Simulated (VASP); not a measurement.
# ZrTaTe4 (P-3m1) in VASP: single point with r2SCAN

Aim: the single point of ZrTaTe4 with r2SCAN.

All numbers are computed with VASP 6.6.1; they aren't measurements. Logs are shortened: lines on timing, memory, paths and dates and some standing lists are left out, and cuts for length are marked.

### 1 The cell of the first run

It takes space group P-3m1 (No. 164, trigonal). The conventional cell has a = 3.833 Å, b = 3.833 Å, c = 14.508 Å, α = 90.00°, β = 90.00°, γ = 120.00°. Ta (site symmetry -3m) has 6 Te at 2.83 Å and 6 Ta at 3.83 Å within 3.9 Å. Te (site symmetry 3m) has 3 Ta at 2.83 Å and 6 Te at 3.83 Å within 3.9 Å. Te (site symmetry 3m) has 3 Zr at 2.90 Å and 6 Te at 3.83 Å within 3.9 Å. Within 3.9 Å of Zr (site symmetry -3m) lie 6 Te at 2.90 Å and 6 Zr at 3.83 Å.

### 2 Single point, r2SCAN, collinear spin

POSCAR

```
ZrTaTe4
1.0
    3.8325258200      0.0000000000      0.0000000000
   -1.9162629100      3.3190647200      0.0000000000
    0.0000000000      0.0000000000     14.5082059000
Ta Te Zr
1 4 1
Direct
    0.0000000000      0.0000000000      0.0000000000
    0.3333333333      0.6666666667      0.8780300000
    0.3333333333      0.6666666667      0.3713200000
    0.6666666667      0.3333333333      0.6286800000
    0.6666666667      0.3333333333      0.1219700000
    0.0000000000      0.0000000000      0.5000000000
```

INCAR.step1

```
PREC = Accurate
ENCUT = 520
ISMEAR = 0
SIGMA = 0.05
LREAL = F
LASPH = T
NELM = 150
ISPIN = 2
MAGMOM = 1 0 0 0 0 0
LMAXMIX = 4
NBANDS = 36
GGA = PE
ALGO = Normal
EDIFF = 1E-4
LWAVE = T
LCHARG = F
```

INCAR.step2

```
PREC = Accurate
ENCUT = 520
EDIFF = 1E-6
ISMEAR = 0
SIGMA = 0.05
LREAL = F
LASPH = T
NELM = 150
ALGO = Normal
ISIF = 2
LWAVE = F
LCHARG = F
ISPIN = 2
MAGMOM = 1 0 0 0 0 0
LORBIT = 11
LMAXMIX = 4
METAGGA = R2SCAN
LMIXTAU = T
NBANDS = 36
ISTART = 1
```

KPOINTS

```
Automatic mesh
0
Gamma
  6 6 2
```

Potentials or basis: VASP PAW PBE potentials, release 64 (Ta_pv, Te, Zr_sv).

On the command line:

```bash
> cat potpaw_PBE.64/Ta_pv/POTCAR potpaw_PBE.64/Te/POTCAR potpaw_PBE.64/Zr_sv/POTCAR > POTCAR
> cp INCAR.step1 INCAR
> mpirun -np 1 vasp_std > vasp.out
> cp INCAR.step2 INCAR
> mpirun -np 1 vasp_std > vasp.out
```

OUTCAR:

```text
PREC = Accurate
   ENCUT = 520
   EDIFF = 1E-6
   ISMEAR = 0
   LREAL = F
   LASPH = T
   NELM = 150
   ISIF = 2
   ISPIN = 2
   LORBIT = 11
   METAGGA = R2SCAN
   ISTART = 1

 ion  position               nearest neighbor table
   1  0.000  0.000  0.000-   2 2.83   5 2.83   5 2.83   2 2.83   5 2.83   2 2.83
   2  0.333  0.667  0.878-   1 2.83   1 2.83   1 2.83
   3  0.333  0.667  0.371-   6 2.90   6 2.90   6 2.90
   4  0.667  0.333  0.629-   6 2.90   6 2.90   6 2.90
   5  0.667  0.333  0.122-   1 2.83   1 2.83   1 2.83
   6  0.000  0.000  0.500-   3 2.90   4 2.90   4 2.90   3 2.90   4 2.90   3 2.90

  LATTYP: Found a hexagonal cell.
 ALAT       =     3.8325258200
 C/A-ratio  =     3.7855468120

  Lattice vectors:

 A1 = (   3.8325258200,   0.0000000000,   0.0000000000)
 A2 = (  -1.9162629100,   3.3190647200,   0.0000000000)
 A3 = (   0.0000000000,   0.0000000000,  14.5082059000)

Analysis of symmetry for initial positions (statically):
=====================================================================
 Subroutine PRICEL returns:
 Original cell was already a primitive cell.

 Routine SETGRP: Setting up the symmetry group for a
 hexagonal supercell.

 Subroutine GETGRP returns: Found 12 space group operations
 (whereof 12 operations were pure point group operations)
 out of a pool of 24 trial point group operations.

The static configuration has the point symmetry D_3d.

Analysis of symmetry for dynamics (positions and initial velocities):
=====================================================================
 Subroutine PRICEL returns:
 Original cell was already a primitive cell.

 Routine SETGRP: Setting up the symmetry group for a
 hexagonal supercell.

 Subroutine GETGRP returns: Found 12 space group operations
 (whereof 12 operations were pure point group operations)
 out of a pool of 24 trial point group operations.

The dynamic configuration has the point symmetry D_3d.

Analysis of structural, dynamic, and magnetic symmetry:
=====================================================================
 Subroutine PRICEL returns:
 Original cell was already a primitive cell.

 Routine SETGRP: Setting up the symmetry group for a
 hexagonal supercell.

 Subroutine GETGRP returns: Found 12 space group operations
 (whereof 12 operations were pure point group operations)
 out of a pool of 24 trial point group operations.

The overall configuration has the point symmetry D_3d.

 Subroutine INISYM returns: Found 12 space group operations
 (whereof 12 operations are pure point group operations),
 and found     1 'primitive' translations

----------------------------------------------------------------------------------------

                                     Primitive cell

  volume of cell :     184.5502

  direct lattice vectors                    reciprocal lattice vectors
     3.832525820  0.000000000  0.000000000     0.260924530  0.150644848  0.000000000
    -1.916262910  3.319064720  0.000000000     0.000000000  0.301289696  0.000000000
     0.000000000  0.000000000 14.508205900     0.000000000  0.000000000  0.068926510

  length of vectors
     3.832525820  3.832525819 14.508205900     0.301289696  0.301289696  0.068926510

  position of ions in fractional coordinates (direct lattice)
     0.000000000  0.000000000  0.000000000
     0.333333333  0.666666667  0.878030000
     0.333333333  0.666666667  0.371320000
     0.666666667  0.333333333  0.628680000
     0.666666667  0.333333333  0.121970000
     0.000000000  0.000000000  0.500000000

  ion indices of the primitive-cell ions
   primitive index   ion index
                 1           1
                 2           2
                 3           3
                 4           4
                 5           5
                 6           6

[... 31 lines left out ...]
  0.500000  0.000000  0.000000      3.000000
  0.166667  0.166667  0.000000      6.000000
  0.333333  0.166667  0.000000     12.000000
  0.333333  0.333333  0.000000      2.000000
  0.000000  0.000000  0.500000      1.000000
  0.166667 -0.000000  0.500000      6.000000
  0.333333  0.000000  0.500000      6.000000
  0.500000  0.000000  0.500000      3.000000
  0.166667  0.166667  0.500000      6.000000
  0.333333  0.166667  0.500000     12.000000
  0.333333  0.333333  0.500000      2.000000
   k-points           NKPTS =     14   k-points in BZ     NKDIM =     14   number of bands    NBANDS=     36
   number of dos      NEDOS =    301   number of ions     NIONS =      6
   total plane-waves  NPLWV =  97200
   dimension x,y,z NGX =    30 NGY =   30 NGZ =  108
   dimension x,y,z NGXF=    60 NGYF=   60 NGZF=  216
   ions per type =               1   4   1
   NGX,Y,Z   is equivalent  to a cutoff of  13.01, 13.01, 12.38 a.u.
   NGXF,Y,Z  is equivalent  to a cutoff of  26.03, 26.03, 24.75 a.u.
 SYSTEM =  unknown system
   PREC   = accura    normal or accurate (medium, high low for compatibility)
   ISTART =      1    job   : 0-new  1-cont  2-samecut
   ICHARG =      0    charge: 1-file 2-atom 10-const
   ISPIN  =      2    spin polarized calculation?
   LNONCOLLINEAR =      F non collinear calculations
   LSORBIT =      F    spin-orbit coupling
   LASPH  =      T    aspherical Exc in radial PAW
   ENCUT  =  520.0 eV  38.22 Ry    6.18 a.u.   7.13  7.13 26.98*2*pi/ulx,y,z
   NELM   =    150;   NELMIN=  2; NELMDL=  0     # of ELM steps
   EDIFF  = 0.1E-05   stopping-criterion for ELM
   LREAL  =      F    real-space projection
   EDIFFG = 0.1E-04   stopping-criterion for IOM
   NSW    =      0    number of steps for IOM
   IBRION =     -1    ionic relax: 0-MD 1-quasi-New 2-CG
   NFREE  =      0    steps in history (QN), initial steepest desc. (CG)
   ISIF   =      2    stress and relaxation
   ISYM   =      2    0-nonsym 1-usesym 2-fastsym
   POTIM  = 0.5000    time-step for ionic-motion
   TEBEG  =    0.0;   TEEND  =   0.0 temperature during run
   PSTRESS=    0.0 pullay stress
   NELECT =      47.0000    total number of electrons
   NUPDOWN=      -1.0000    fix difference up-down
   EMIN   =  10.00;   EMAX   =-10.00  energy-range for DOS
   EFERMI =   0.00;   METHOD = LEGACY
   ISMEAR =     0;   SIGMA  =   0.05  broadening in eV -4-tet -1-fermi 0-gaus
   EFERMI_NEDOS =   21; number of points for ismear=-14 and -15
   IALGO  =     38    algorithm
   IMIX   =      4    mixing-type and parameters
     AMIX     =   0.40;   BMIX     =  1.00
     AMIX_MAG =   1.60;   BMIX_MAG =  1.00
  volume/ion in A,a.u.               =      30.76       207.57
  Fermi-wavevector in a.u.,A,eV,Ry     =   1.037694  1.960957 14.650872  1.076809
  Thomas-Fermi vector in A             =   2.172144
   LORBIT       =     11    0 simple, 1 ext, 2 COOP (PROOUT), +10 PAW based schemes
   METAGGA = R2SCAN    functional components
   LHFCALC =     F    Hartree Fock is set to
   AEXX    =    0.0000 exact exchange contribution
   IVDW    =     0    specifies the selected vdW correction
   LEPSILON=     F    determine dielectric tensor
   LRPA    =     F    only Hartree local field effects (RPA)
 spin polarized calculation
 Gauss-broadening in eV      SIGMA  =   0.05
  energy-cutoff  :      520.00
  volume of cell :      184.55
 maximum number of plane-waves:      5013
 NGX is ok and might be reduce to    30
   NGX = 15   NGY = 15   NGZ = 53

 number of electron      47.0000001 magnetization       0.0990961

 Free energy of the ion-electron system (eV)
  ---------------------------------------------------
  ext. energy  EPLUGINS =         0.00000000
  ---------------------------------------------------
  free energy    TOTEN  =      -177.17931117 eV

  energy without entropy =     -177.17573905  energy(sigma->0) =     -177.17752511

 E-fermi :   5.8275     XC(G=0):  -9.9092

 val. band max:        5.8177883373   @ k =   0.1667   0.1667   0.0000
 cond. band min:       5.8395884367   @ k =   0.1667   0.1667   0.5000
 fundamental gap:      0.0218000994
 Fermi energy:         5.8274968971

 spin component 1

 k-point     1 :       0.0000    0.0000    0.0000
  band No.  band energies     occupation
      1     -45.4639      1.00000
      2     -31.0556      1.00000
      3     -31.0556      1.00000
      4     -30.9163      1.00000
      5     -22.8028      1.00000
      6     -22.7433      1.00000
[... 521 lines left out ...]
     34      10.0142      0.00000
     35      10.8635      0.00000
 Fermi energy:         5.8274968971

 spin component 2

 k-point     1 :       0.0000    0.0000    0.0000
  band No.  band energies     occupation
      1     -45.4613      1.00000
      2     -30.9948      1.00000
      3     -30.9948      1.00000
      4     -30.8451      1.00000
      5     -22.7988      1.00000
      6     -22.7404      1.00000
[... 521 lines left out ...]
     34      10.0568      0.00000
     35      10.8670      0.00000
 [bands above 35 left out]

------------------------ aborting loop because EDIFF is reached ----------------------------------------

  FORCE on cell =-STRESS in cart. coord.  units (eV):
  Direction    XX          YY          ZZ          XY          YZ          ZX
  --------------------------------------------------------------------------------------
  -------------------------------------------------------------------------------------
  Total        0.2435519      0.2435519     -1.9373045      0.0000000      0.0000000      0.0000000
  in kB        2.1144019      2.1144019    -16.8187588      0.0000000      0.0000000      0.0000000
  external PRESSURE =      -4.1966517 kB  Pullay stress =       0.0000000 kB

 VOLUME and BASIS-vectors are now :
 -----------------------------------------------------------------------------
  energy-cutoff  :      520.00
  volume of cell :      184.55
      direct lattice vectors                 reciprocal lattice vectors
     3.832525820  0.000000000  0.000000000     0.260924530  0.150644848  0.000000000
    -1.916262910  3.319064720  0.000000000     0.000000000  0.301289696  0.000000000
     0.000000000  0.000000000 14.508205900     0.000000000  0.000000000  0.068926510

 POSITION                                       TOTAL-FORCE (eV/Angst)
 -----------------------------------------------------------------------------------
      0.00000      0.00000      0.00000         0.000000      0.000000      0.000000
     -0.00000      2.21271     12.73864         0.000000     -0.000000      0.258768
     -0.00000      2.21271      5.38719        -0.000000      0.000000      0.162157
      1.91626      1.10635      9.12102         0.000000     -0.000000     -0.162157
      1.91626      1.10635      1.76957        -0.000000      0.000000     -0.258768
      0.00000      0.00000      7.25410         0.000000      0.000000      0.000000
 -----------------------------------------------------------------------------------
    total drift:                                0.000000     -0.000000      0.000000

  FREE ENERGIE OF THE ION-ELECTRON SYSTEM (eV)
  ---------------------------------------------------
  free  energy   TOTEN  =      -177.1793111734 eV

  energy  without entropy=     -177.1757390490  energy(sigma->0) =     -177.17752511

 total charge

# of ion       s       p       d       tot
------------------------------------------
    1        0.296   6.130   2.245   8.671
    2        1.386   2.018   0.051   3.455
    3        1.381   2.084   0.034   3.499
    4        1.381   2.084   0.034   3.499
    5        1.386   2.018   0.051   3.455
    6        2.154   5.993   1.499   9.646
--------------------------------------------------
tot          7.985  20.326   3.914  32.225

 magnetization (x)

# of ion       s       p       d       tot
------------------------------------------
    1        0.002   0.001   0.077   0.080
    2       -0.000  -0.007   0.001  -0.007
    3        0.000  -0.001   0.000  -0.000
    4        0.000  -0.001   0.000  -0.000
    5       -0.000  -0.007   0.001  -0.007
    6        0.000   0.000   0.003   0.003
--------------------------------------------------
tot          0.002  -0.015   0.082   0.068
```

Wall time 8.7 min (1 thread of Intel Xeon 6975P-C (Granite Rapids), shared host); peak memory 0.51 GiB.

What came out:

```yaml
Free_energy: -177.1793 eV
Pressure: -0.4 GPa
Largest_force: 0.259 eV/Å
Net_moment: 0.10 μB per cell
Site_moments: Ta +0.08; Te -0.01, -0.00 (each value once); Zr +0.00 μB
Valence_electrons_inside_the_program's_atomic_spheres: Ta 8.67; Te 3.46, 3.50 (each value once); Zr 9.65
```

Forces on the atoms (eV/Å):
```
Ta   0.000  0.000  0.000
Te   0.000  0.000  0.259
Te   0.000  0.000  0.162
Te   0.000  0.000 -0.162
Te   0.000  0.000 -0.259
Zr   0.000  0.000  0.000
```

Stress tensor (GPa, compression positive):
```
 0.21  0.00  0.00
 0.00  0.21  0.00
 0.00  0.00 -1.68
```

Caveat: the PAW data sets were made with another functional, which shifts forces and pressure a little; spin-orbit coupling is left out, which moves the levels of the heavy elements.
